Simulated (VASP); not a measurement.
# LaAs (P4/mmm) in VASP: further runs, part 4 of 7

VASP 6.6.1. Earlier steps stand in the parts before.

## Step 54: Equation of state, PBE, 26.56 Å³/atom

Contents of INCAR:

```
SYSTEM = LaAs
PREC = Accurate
ENCUT = 400
EDIFF = 1E-6
ISMEAR = 1
SIGMA = 0.4
LREAL = .FALSE.
LASPH = .TRUE.
NELM = 100
ALGO = Normal
ISIF = 2
LWAVE = .FALSE.
LCHARG = .FALSE.
GGA = PE
ADDGRID = .FALSE.
```

Contents of KPOINTS:

```
regular mesh
0
G
  11 11 12
  0 0 0
```

Contents of POSCAR:

```
LaAs
1.0
    3.9398090666      0.0000000000      0.0000000000
    0.0000000000      3.9398090666      0.0000000000
    0.0000000000      0.0000000000      3.4222708356
La As
1 1
Direct
    0.0000000000      0.0000000000      0.0000000000
    0.5000000000      0.5000000000      0.5000000000
```

Potentials or basis: VASP PAW PBE potentials, release 64 (La, As).

Run with:

```
> cat potpaw_PBE.64/La/POTCAR potpaw_PBE.64/As/POTCAR > POTCAR
> mpirun -np 1 vasp_std > vasp.out
```

Wall time 64 s (1 thread of AMD EPYC 7R13 (Zen 3), shared host); peak memory 0.2 GiB.

The run converged, but some of its settings lie outside the range that counts as converged, so its numbers aren't taken as properties of the crystal.

Results:

```yaml
Free_energy: -11.9388 eV
Pressure: -2.0 GPa
Band_gap_on_the_k_mesh: none (metal or under the smearing width)
```

## Step 55: Equation of state, PBE, 25.01 Å³/atom

Edit INCAR of step 54 so:

```diff
@@ -5,3 +5,3 @@
 ISMEAR = 1
-SIGMA = 0.4
+SIGMA = 0.1
 LREAL = .FALSE.
```

KPOINTS is that of step 54.

Contents of POSCAR:

```
LaAs
1.0
    3.8617724370      0.0000000000      0.0000000000
    0.0000000000      3.8617724370      0.0000000000
    0.0000000000      0.0000000000      3.3544851949
La As
1 1
Direct
    0.0000000000      0.0000000000      0.0000000000
    0.5000000000      0.5000000000      0.5000000000
```

Run with:

```
> cat potpaw_PBE.64/La/POTCAR potpaw_PBE.64/As/POTCAR > POTCAR
> mpirun -np 1 vasp_std > vasp.out
```

It took 66 s on 1 thread of AMD EPYC 7R13 (Zen 3), shared host; peak memory 0.2 GiB.

The run converged, but some of its settings lie outside the range that counts as converged, so its numbers aren't taken as properties of the crystal.

Results:

| Property | Result |
| --- | --- |
| Free energy | -11.9396 eV |
| Pressure | 2.1 GPa |
| Band gap on the k mesh | none (metal or under the smearing width) |

## Step 56: Equation of state, PBE, 26.56 Å³/atom

INCAR is that of step 55.

KPOINTS is that of step 55.

Contents of POSCAR:

```
LaAs
1.0
    3.9398090666      0.0000000000      0.0000000000
    0.0000000000      3.9398090666      0.0000000000
    0.0000000000      0.0000000000      3.4222708356
La As
1 1
Direct
    0.0000000000      0.0000000000      0.0000000000
    0.5000000000      0.5000000000      0.5000000000
```

Run with:

```
> cat potpaw_PBE.64/La/POTCAR potpaw_PBE.64/As/POTCAR > POTCAR
> mpirun -np 1 vasp_std > vasp.out
```

It took 66 s on 1 thread of AMD EPYC 7R13 (Zen 3), shared host; peak memory 0.2 GiB.

These settings aren't checked as converged: the numbers below hold their error.

Results:

```
Free energy            : -11.9397 eV
Pressure               : -1.9 GPa
Band gap on the k mesh : none (metal or under the smearing width)
```

## Step 57: Equation of state, PBE, 25.01 Å³/atom

Edit INCAR of step 56 so:

```diff
@@ -5,3 +5,3 @@
 ISMEAR = 1
-SIGMA = 0.1
+SIGMA = 0.05
 LREAL = .FALSE.
```

KPOINTS is that of step 56.

Contents of POSCAR:

```
LaAs
1.0
    3.8617724370      0.0000000000      0.0000000000
    0.0000000000      3.8617724370      0.0000000000
    0.0000000000      0.0000000000      3.3544851949
La As
1 1
Direct
    0.0000000000      0.0000000000      0.0000000000
    0.5000000000      0.5000000000      0.5000000000
```

Potentials or basis: VASP PAW PBE potentials, release 64 (La, As).

Run with:

```
> cat potpaw_PBE.64/La/POTCAR potpaw_PBE.64/As/POTCAR > POTCAR
> mpirun -np 1 vasp_std > vasp.out
```

It took 66 s on 1 thread of AMD EPYC 7R13 (Zen 3), shared host; peak memory 0.19 GiB.

The run converged, but some of its settings lie outside the range that counts as converged, so its numbers aren't taken as properties of the crystal.

Results:

| Quantity | Value |
| --- | --- |
| Free energy | -11.9393 eV |
| Pressure | 2.1 GPa |
| Band gap on the k mesh | none (metal or under the smearing width) |

## Step 58: Equation of state, PBE, 26.56 Å³/atom

INCAR is that of step 57.

KPOINTS is that of step 57.

Contents of POSCAR:

```
LaAs
1.0
    3.9398090666      0.0000000000      0.0000000000
    0.0000000000      3.9398090666      0.0000000000
    0.0000000000      0.0000000000      3.4222708356
La As
1 1
Direct
    0.0000000000      0.0000000000      0.0000000000
    0.5000000000      0.5000000000      0.5000000000
```

Run with:

```
> cat potpaw_PBE.64/La/POTCAR potpaw_PBE.64/As/POTCAR > POTCAR
> mpirun -np 1 vasp_std > vasp.out
```

Wall time 58 s (1 thread of AMD EPYC 7R13 (Zen 3), shared host); peak memory 0.2 GiB.

The run converged, but some of its settings lie outside the range that counts as converged, so its numbers aren't taken as properties of the crystal.

What came out:

```
Free energy            : -11.9396 eV
Pressure               : -1.9 GPa
Band gap on the k mesh : none (metal or under the smearing width)
```

## Step 59: Equation of state, PBE, 25.01 Å³/atom

Edit INCAR of step 58 so:

```diff
@@ -5,3 +5,3 @@
 ISMEAR = 1
-SIGMA = 0.05
+SIGMA = 0.02
 LREAL = .FALSE.
```

KPOINTS is that of step 58.

Contents of POSCAR:

```
LaAs
1.0
    3.8617724370      0.0000000000      0.0000000000
    0.0000000000      3.8617724370      0.0000000000
    0.0000000000      0.0000000000      3.3544851949
La As
1 1
Direct
    0.0000000000      0.0000000000      0.0000000000
    0.5000000000      0.5000000000      0.5000000000
```

Run with:

```
> cat potpaw_PBE.64/La/POTCAR potpaw_PBE.64/As/POTCAR > POTCAR
> mpirun -np 1 vasp_std > vasp.out
```

Run time: 60 s. Hardware: 1 thread of AMD EPYC 7R13 (Zen 3), shared host; peak memory 0.19 GiB.

These settings aren't checked as converged: the numbers below hold their error.

What came out:

| Property | Result |
| --- | --- |
| Free energy | -11.9393 eV |
| Pressure | 2.1 GPa |
| Band gap on the k mesh | none (metal or under the smearing width) |

## Step 60: Equation of state, PBE, 26.56 Å³/atom

INCAR is that of step 59.

KPOINTS is that of step 59.

Contents of POSCAR:

```
LaAs
1.0
    3.9398090666      0.0000000000      0.0000000000
    0.0000000000      3.9398090666      0.0000000000
    0.0000000000      0.0000000000      3.4222708356
La As
1 1
Direct
    0.0000000000      0.0000000000      0.0000000000
    0.5000000000      0.5000000000      0.5000000000
```

Potentials or basis: VASP PAW PBE potentials, release 64 (La, As).

Run with:

```
> cat potpaw_PBE.64/La/POTCAR potpaw_PBE.64/As/POTCAR > POTCAR
> mpirun -np 1 vasp_std > vasp.out
```

It took 66 s on 1 thread of AMD EPYC 7R13 (Zen 3), shared host; peak memory 0.2 GiB.

The run converged, but some of its settings lie outside the range that counts as converged, so its numbers aren't taken as properties of the crystal.

What came out:

```
Free energy            : -11.9394 eV
Pressure               : -1.9 GPa
Band gap on the k mesh : none (metal or under the smearing width)
```

## Step 61: Equation of state, PBE, 25.01 Å³/atom

Edit INCAR of step 60 so:

```diff
@@ -1,3 +1,3 @@
 SYSTEM = LaAs
-PREC = Accurate
+PREC = Low
 ENCUT = 400
@@ -5,3 +5,3 @@
 ISMEAR = 1
-SIGMA = 0.02
+SIGMA = 0.2
 LREAL = .FALSE.
```

KPOINTS is that of step 60.

Contents of POSCAR:

```
LaAs
1.0
    3.8617724370      0.0000000000      0.0000000000
    0.0000000000      3.8617724370      0.0000000000
    0.0000000000      0.0000000000      3.3544851949
La As
1 1
Direct
    0.0000000000      0.0000000000      0.0000000000
    0.5000000000      0.5000000000      0.5000000000
```

Run with:

```
> cat potpaw_PBE.64/La/POTCAR potpaw_PBE.64/As/POTCAR > POTCAR
> mpirun -np 1 vasp_std > vasp.out
```

It took 26 s on 1 thread of AMD EPYC 7R13 (Zen 3), shared host; peak memory 0.16 GiB.

These settings aren't checked as converged: the numbers below hold their error.

Results:

```yaml
Free_energy: -11.9402 eV
Pressure: 2.1 GPa
Band_gap_on_the_k_mesh: none (metal or under the smearing width)
```

## Step 62: Equation of state, PBE, 26.56 Å³/atom

INCAR is that of step 61.

KPOINTS is that of step 61.

Contents of POSCAR:

```
LaAs
1.0
    3.9398090666      0.0000000000      0.0000000000
    0.0000000000      3.9398090666      0.0000000000
    0.0000000000      0.0000000000      3.4222708356
La As
1 1
Direct
    0.0000000000      0.0000000000      0.0000000000
    0.5000000000      0.5000000000      0.5000000000
```

Run with:

```
> cat potpaw_PBE.64/La/POTCAR potpaw_PBE.64/As/POTCAR > POTCAR
> mpirun -np 1 vasp_std > vasp.out
```

It took 31 s on 1 thread of AMD EPYC 7R13 (Zen 3), shared host; peak memory 0.16 GiB.

The run converged, but some of its settings lie outside the range that counts as converged, so its numbers aren't taken as properties of the crystal.

Results:

- Free energy: -11.9406 eV
- Pressure: -1.9 GPa
- Band gap on the k mesh: none (metal or under the smearing width)

## Step 63: Equation of state, PBE, 25.01 Å³/atom

Edit INCAR of step 62 so:

```diff
@@ -1,3 +1,3 @@
 SYSTEM = LaAs
-PREC = Low
+PREC = Normal
 ENCUT = 400
```

KPOINTS is that of step 62.

Contents of POSCAR:

```
LaAs
1.0
    3.8617724370      0.0000000000      0.0000000000
    0.0000000000      3.8617724370      0.0000000000
    0.0000000000      0.0000000000      3.3544851949
La As
1 1
Direct
    0.0000000000      0.0000000000      0.0000000000
    0.5000000000      0.5000000000      0.5000000000
```

Potentials or basis: VASP PAW PBE potentials, release 64 (La, As).

Run with:

```
> cat potpaw_PBE.64/La/POTCAR potpaw_PBE.64/As/POTCAR > POTCAR
> mpirun -np 1 vasp_std > vasp.out
```

It took 26 s on 1 thread of AMD EPYC 7R13 (Zen 3), shared host; peak memory 0.17 GiB.

These settings aren't checked as converged: the numbers below hold their error.

What came out:

| Property | Result |
| --- | --- |
| Free energy | -11.9398 eV |
| Pressure | 2.1 GPa |
| Band gap on the k mesh | none (metal or under the smearing width) |

## Step 64: Equation of state, PBE, 26.56 Å³/atom

INCAR is that of step 63.

KPOINTS is that of step 63.

Contents of POSCAR:

```
LaAs
1.0
    3.9398090666      0.0000000000      0.0000000000
    0.0000000000      3.9398090666      0.0000000000
    0.0000000000      0.0000000000      3.4222708356
La As
1 1
Direct
    0.0000000000      0.0000000000      0.0000000000
    0.5000000000      0.5000000000      0.5000000000
```

Run with:

```
> cat potpaw_PBE.64/La/POTCAR potpaw_PBE.64/As/POTCAR > POTCAR
> mpirun -np 1 vasp_std > vasp.out
```

Wall time 31 s (1 thread of AMD EPYC 7R13 (Zen 3), shared host); peak memory 0.17 GiB.

These settings aren't checked as converged: the numbers below hold their error.

What came out:

| Property | Result |
| --- | --- |
| Free energy | -11.9397 eV |
| Pressure | -1.9 GPa |
| Band gap on the k mesh | none (metal or under the smearing width) |

## Step 65: Equation of state, PBE, 25.01 Å³/atom

Edit INCAR of step 64 so:

```diff
@@ -1,3 +1,3 @@
 SYSTEM = LaAs
-PREC = Normal
+PREC = Accurate
 ENCUT = 400
@@ -6,3 +6,3 @@
 SIGMA = 0.2
-LREAL = .FALSE.
+LREAL = Auto
 LASPH = .TRUE.
```

KPOINTS is that of step 64.

Contents of POSCAR:

```
LaAs
1.0
    3.8617724370      0.0000000000      0.0000000000
    0.0000000000      3.8617724370      0.0000000000
    0.0000000000      0.0000000000      3.3544851949
La As
1 1
Direct
    0.0000000000      0.0000000000      0.0000000000
    0.5000000000      0.5000000000      0.5000000000
```

Run with:

```
> cat potpaw_PBE.64/La/POTCAR potpaw_PBE.64/As/POTCAR > POTCAR
> mpirun -np 1 vasp_std > vasp.out
```

Run time: 2.6 min. Hardware: 1 thread of AMD EPYC 7R13 (Zen 3), shared host; peak memory 0.15 GiB.

The run converged, but some of its settings lie outside the range that counts as converged, so its numbers aren't taken as properties of the crystal.

Results:

```
Free energy            : -11.9399 eV
Pressure               : 2.1 GPa
Band gap on the k mesh : none (metal or under the smearing width)
```

## Step 66: Equation of state, PBE, 26.56 Å³/atom

INCAR is that of step 65.

KPOINTS is that of step 65.

Contents of POSCAR:

```
LaAs
1.0
    3.9398090666      0.0000000000      0.0000000000
    0.0000000000      3.9398090666      0.0000000000
    0.0000000000      0.0000000000      3.4222708356
La As
1 1
Direct
    0.0000000000      0.0000000000      0.0000000000
    0.5000000000      0.5000000000      0.5000000000
```

Potentials or basis: VASP PAW PBE potentials, release 64 (La, As).

Run with:

```
> cat potpaw_PBE.64/La/POTCAR potpaw_PBE.64/As/POTCAR > POTCAR
> mpirun -np 1 vasp_std > vasp.out
```

Run time: 2.5 min. Hardware: 1 thread of AMD EPYC 7R13 (Zen 3), shared host; peak memory 0.15 GiB.

These settings aren't checked as converged: the numbers below hold their error.

What came out:

```yaml
Free_energy: -11.9400 eV
Pressure: -1.9 GPa
Band_gap_on_the_k_mesh: none (metal or under the smearing width)
```

## Step 67: Equation of state, PBE, 25.01 Å³/atom

Edit INCAR of step 66 so:

```diff
@@ -3,6 +3,6 @@
 ENCUT = 400
-EDIFF = 1E-6
+EDIFF = 0.01
 ISMEAR = 1
 SIGMA = 0.2
-LREAL = Auto
+LREAL = .FALSE.
 LASPH = .TRUE.
```

KPOINTS is that of step 66.

Contents of POSCAR:

```
LaAs
1.0
    3.8617724370      0.0000000000      0.0000000000
    0.0000000000      3.8617724370      0.0000000000
    0.0000000000      0.0000000000      3.3544851949
La As
1 1
Direct
    0.0000000000      0.0000000000      0.0000000000
    0.5000000000      0.5000000000      0.5000000000
```

Run with:

```
> cat potpaw_PBE.64/La/POTCAR potpaw_PBE.64/As/POTCAR > POTCAR
> mpirun -np 1 vasp_std > vasp.out
```

Run time: 36 s. Hardware: 1 thread of AMD EPYC 7R13 (Zen 3), shared host; peak memory 0.19 GiB.

These settings aren't checked as converged: the numbers below hold their error.

What came out:

* Free energy: -11.9351 eV
* Pressure: 1.2 GPa
* Band gap on the k mesh: none (metal or under the smearing width)

## Step 68: Equation of state, PBE, 26.56 Å³/atom

INCAR is that of step 67.

KPOINTS is that of step 67.

Contents of POSCAR:

```
LaAs
1.0
    3.9398090666      0.0000000000      0.0000000000
    0.0000000000      3.9398090666      0.0000000000
    0.0000000000      0.0000000000      3.4222708356
La As
1 1
Direct
    0.0000000000      0.0000000000      0.0000000000
    0.5000000000      0.5000000000      0.5000000000
```

Run with:

```
> cat potpaw_PBE.64/La/POTCAR potpaw_PBE.64/As/POTCAR > POTCAR
> mpirun -np 1 vasp_std > vasp.out
```

It took 37 s on 1 thread of AMD EPYC 7R13 (Zen 3), shared host; peak memory 0.2 GiB.

These settings aren't checked as converged: the numbers below hold their error.

What came out:

| Quantity | Value |
| --- | --- |
| Free energy | -11.9343 eV |
| Pressure | -2.6 GPa |
| Band gap on the k mesh | none (metal or under the smearing width) |

## Step 69: Equation of state, PBE, 25.01 Å³/atom

Edit INCAR of step 68 so:

```diff
@@ -3,3 +3,3 @@
 ENCUT = 400
-EDIFF = 0.01
+EDIFF = 0.001
 ISMEAR = 1
```

KPOINTS is that of step 68.

Contents of POSCAR:

```
LaAs
1.0
    3.8617724370      0.0000000000      0.0000000000
    0.0000000000      3.8617724370      0.0000000000
    0.0000000000      0.0000000000      3.3544851949
La As
1 1
Direct
    0.0000000000      0.0000000000      0.0000000000
    0.5000000000      0.5000000000      0.5000000000
```

Potentials or basis: VASP PAW PBE potentials, release 64 (La, As).

Run with:

```
> cat potpaw_PBE.64/La/POTCAR potpaw_PBE.64/As/POTCAR > POTCAR
> mpirun -np 1 vasp_std > vasp.out
```

Wall time 44 s (1 thread of AMD EPYC 7R13 (Zen 3), shared host); peak memory 0.19 GiB.

The run converged, but some of its settings lie outside the range that counts as converged, so its numbers aren't taken as properties of the crystal.

What came out:

* Free energy: -11.9398 eV
* Pressure: 2.0 GPa
* Band gap on the k mesh: none (metal or under the smearing width)

## Step 70: Equation of state, PBE, 26.56 Å³/atom

INCAR is that of step 69.

KPOINTS is that of step 69.

Contents of POSCAR:

```
LaAs
1.0
    3.9398090666      0.0000000000      0.0000000000
    0.0000000000      3.9398090666      0.0000000000
    0.0000000000      0.0000000000      3.4222708356
La As
1 1
Direct
    0.0000000000      0.0000000000      0.0000000000
    0.5000000000      0.5000000000      0.5000000000
```

Run with:

```
> cat potpaw_PBE.64/La/POTCAR potpaw_PBE.64/As/POTCAR > POTCAR
> mpirun -np 1 vasp_std > vasp.out
```

Wall time 45 s (1 thread of AMD EPYC 7R13 (Zen 3), shared host); peak memory 0.2 GiB.

These settings aren't checked as converged: the numbers below hold their error.

What came out:

- Free energy: -11.9398 eV
- Pressure: -1.8 GPa
- Band gap on the k mesh: none (metal or under the smearing width)

## Step 71: Equation of state, PBE, 25.01 Å³/atom

Edit INCAR of step 70 so:

```diff
@@ -3,3 +3,3 @@
 ENCUT = 400
-EDIFF = 0.001
+EDIFF = 1E-4
 ISMEAR = 1
```

KPOINTS is that of step 70.

Contents of POSCAR:

```
LaAs
1.0
    3.8617724370      0.0000000000      0.0000000000
    0.0000000000      3.8617724370      0.0000000000
    0.0000000000      0.0000000000      3.3544851949
La As
1 1
Direct
    0.0000000000      0.0000000000      0.0000000000
    0.5000000000      0.5000000000      0.5000000000
```

Run with:

```
> cat potpaw_PBE.64/La/POTCAR potpaw_PBE.64/As/POTCAR > POTCAR
> mpirun -np 1 vasp_std > vasp.out
```

It took 52 s on 1 thread of AMD EPYC 7R13 (Zen 3), shared host; peak memory 0.19 GiB.

These settings aren't checked as converged: the numbers below hold their error.

What came out:

```
Free energy            : -11.9399 eV
Pressure               : 2.1 GPa
Band gap on the k mesh : none (metal or under the smearing width)
```

## Step 72: Equation of state, PBE, 26.56 Å³/atom

INCAR is that of step 71.

KPOINTS is that of step 71.

Contents of POSCAR:

```
LaAs
1.0
    3.9398090666      0.0000000000      0.0000000000
    0.0000000000      3.9398090666      0.0000000000
    0.0000000000      0.0000000000      3.4222708356
La As
1 1
Direct
    0.0000000000      0.0000000000      0.0000000000
    0.5000000000      0.5000000000      0.5000000000
```

Potentials or basis: VASP PAW PBE potentials, release 64 (La, As).

Run with:

```
> cat potpaw_PBE.64/La/POTCAR potpaw_PBE.64/As/POTCAR > POTCAR
> mpirun -np 1 vasp_std > vasp.out
```

It took 48 s on 1 thread of AMD EPYC 7R13 (Zen 3), shared host; peak memory 0.2 GiB.

These settings aren't checked as converged: the numbers below hold their error.

Results:

```
Free energy            : -11.9398 eV
Pressure               : -2.0 GPa
Band gap on the k mesh : none (metal or under the smearing width)
```

## Step 73: Equation of state, PBE, 25.01 Å³/atom

Edit INCAR of step 72 so:

```diff
@@ -3,3 +3,3 @@
 ENCUT = 400
-EDIFF = 1E-4
+EDIFF = 1E-5
 ISMEAR = 1
```

KPOINTS is that of step 72.

Contents of POSCAR:

```
LaAs
1.0
    3.8617724370      0.0000000000      0.0000000000
    0.0000000000      3.8617724370      0.0000000000
    0.0000000000      0.0000000000      3.3544851949
La As
1 1
Direct
    0.0000000000      0.0000000000      0.0000000000
    0.5000000000      0.5000000000      0.5000000000
```

Run with:

```
> cat potpaw_PBE.64/La/POTCAR potpaw_PBE.64/As/POTCAR > POTCAR
> mpirun -np 1 vasp_std > vasp.out
```

Run time: 49 s. Hardware: 1 thread of AMD EPYC 7R13 (Zen 3), shared host; peak memory 0.2 GiB.

These settings aren't checked as converged: the numbers below hold their error.

Results:

| Item | Value |
| --- | --- |
| Free energy | -11.9399 eV |
| Pressure | 2.1 GPa |
| Band gap on the k mesh | none (metal or under the smearing width) |

## Step 74: Equation of state, PBE, 26.56 Å³/atom

INCAR is that of step 73.

KPOINTS is that of step 73.

Contents of POSCAR:

```
LaAs
1.0
    3.9398090666      0.0000000000      0.0000000000
    0.0000000000      3.9398090666      0.0000000000
    0.0000000000      0.0000000000      3.4222708356
La As
1 1
Direct
    0.0000000000      0.0000000000      0.0000000000
    0.5000000000      0.5000000000      0.5000000000
```

Run with:

```
> cat potpaw_PBE.64/La/POTCAR potpaw_PBE.64/As/POTCAR > POTCAR
> mpirun -np 1 vasp_std > vasp.out
```

Wall time 55 s (1 thread of AMD EPYC 7R13 (Zen 3), shared host); peak memory 0.2 GiB.

The run converged, but some of its settings lie outside the range that counts as converged, so its numbers aren't taken as properties of the crystal.

Results:

* Free energy: -11.9398 eV
* Pressure: -2.0 GPa
* Band gap on the k mesh: none (metal or under the smearing width)

## Step 75: Equation of state, PBE, 25.01 Å³/atom

Edit INCAR of step 74 so:

```diff
@@ -3,3 +3,3 @@
 ENCUT = 400
-EDIFF = 1E-5
+EDIFF = 1E-6
 ISMEAR = 1
@@ -14,2 +14,2 @@
 GGA = PE
-ADDGRID = .FALSE.
+ADDGRID = .TRUE.
```

KPOINTS is that of step 74.

Contents of POSCAR:

```
LaAs
1.0
    3.8617724370      0.0000000000      0.0000000000
    0.0000000000      3.8617724370      0.0000000000
    0.0000000000      0.0000000000      3.3544851949
La As
1 1
Direct
    0.0000000000      0.0000000000      0.0000000000
    0.5000000000      0.5000000000      0.5000000000
```

Potentials or basis: VASP PAW PBE potentials, release 64 (La, As).

Run with:

```
> cat potpaw_PBE.64/La/POTCAR potpaw_PBE.64/As/POTCAR > POTCAR
> mpirun -np 1 vasp_std > vasp.out
```

Run time: 66 s. Hardware: 1 thread of AMD EPYC 7R13 (Zen 3), shared host; peak memory 0.27 GiB.

The run converged, but some of its settings lie outside the range that counts as converged, so its numbers aren't taken as properties of the crystal.

Results:

```yaml
Free_energy: -11.9399 eV
Pressure: 2.1 GPa
Band_gap_on_the_k_mesh: none (metal or under the smearing width)
```

(Continued in part 5 of 7.)
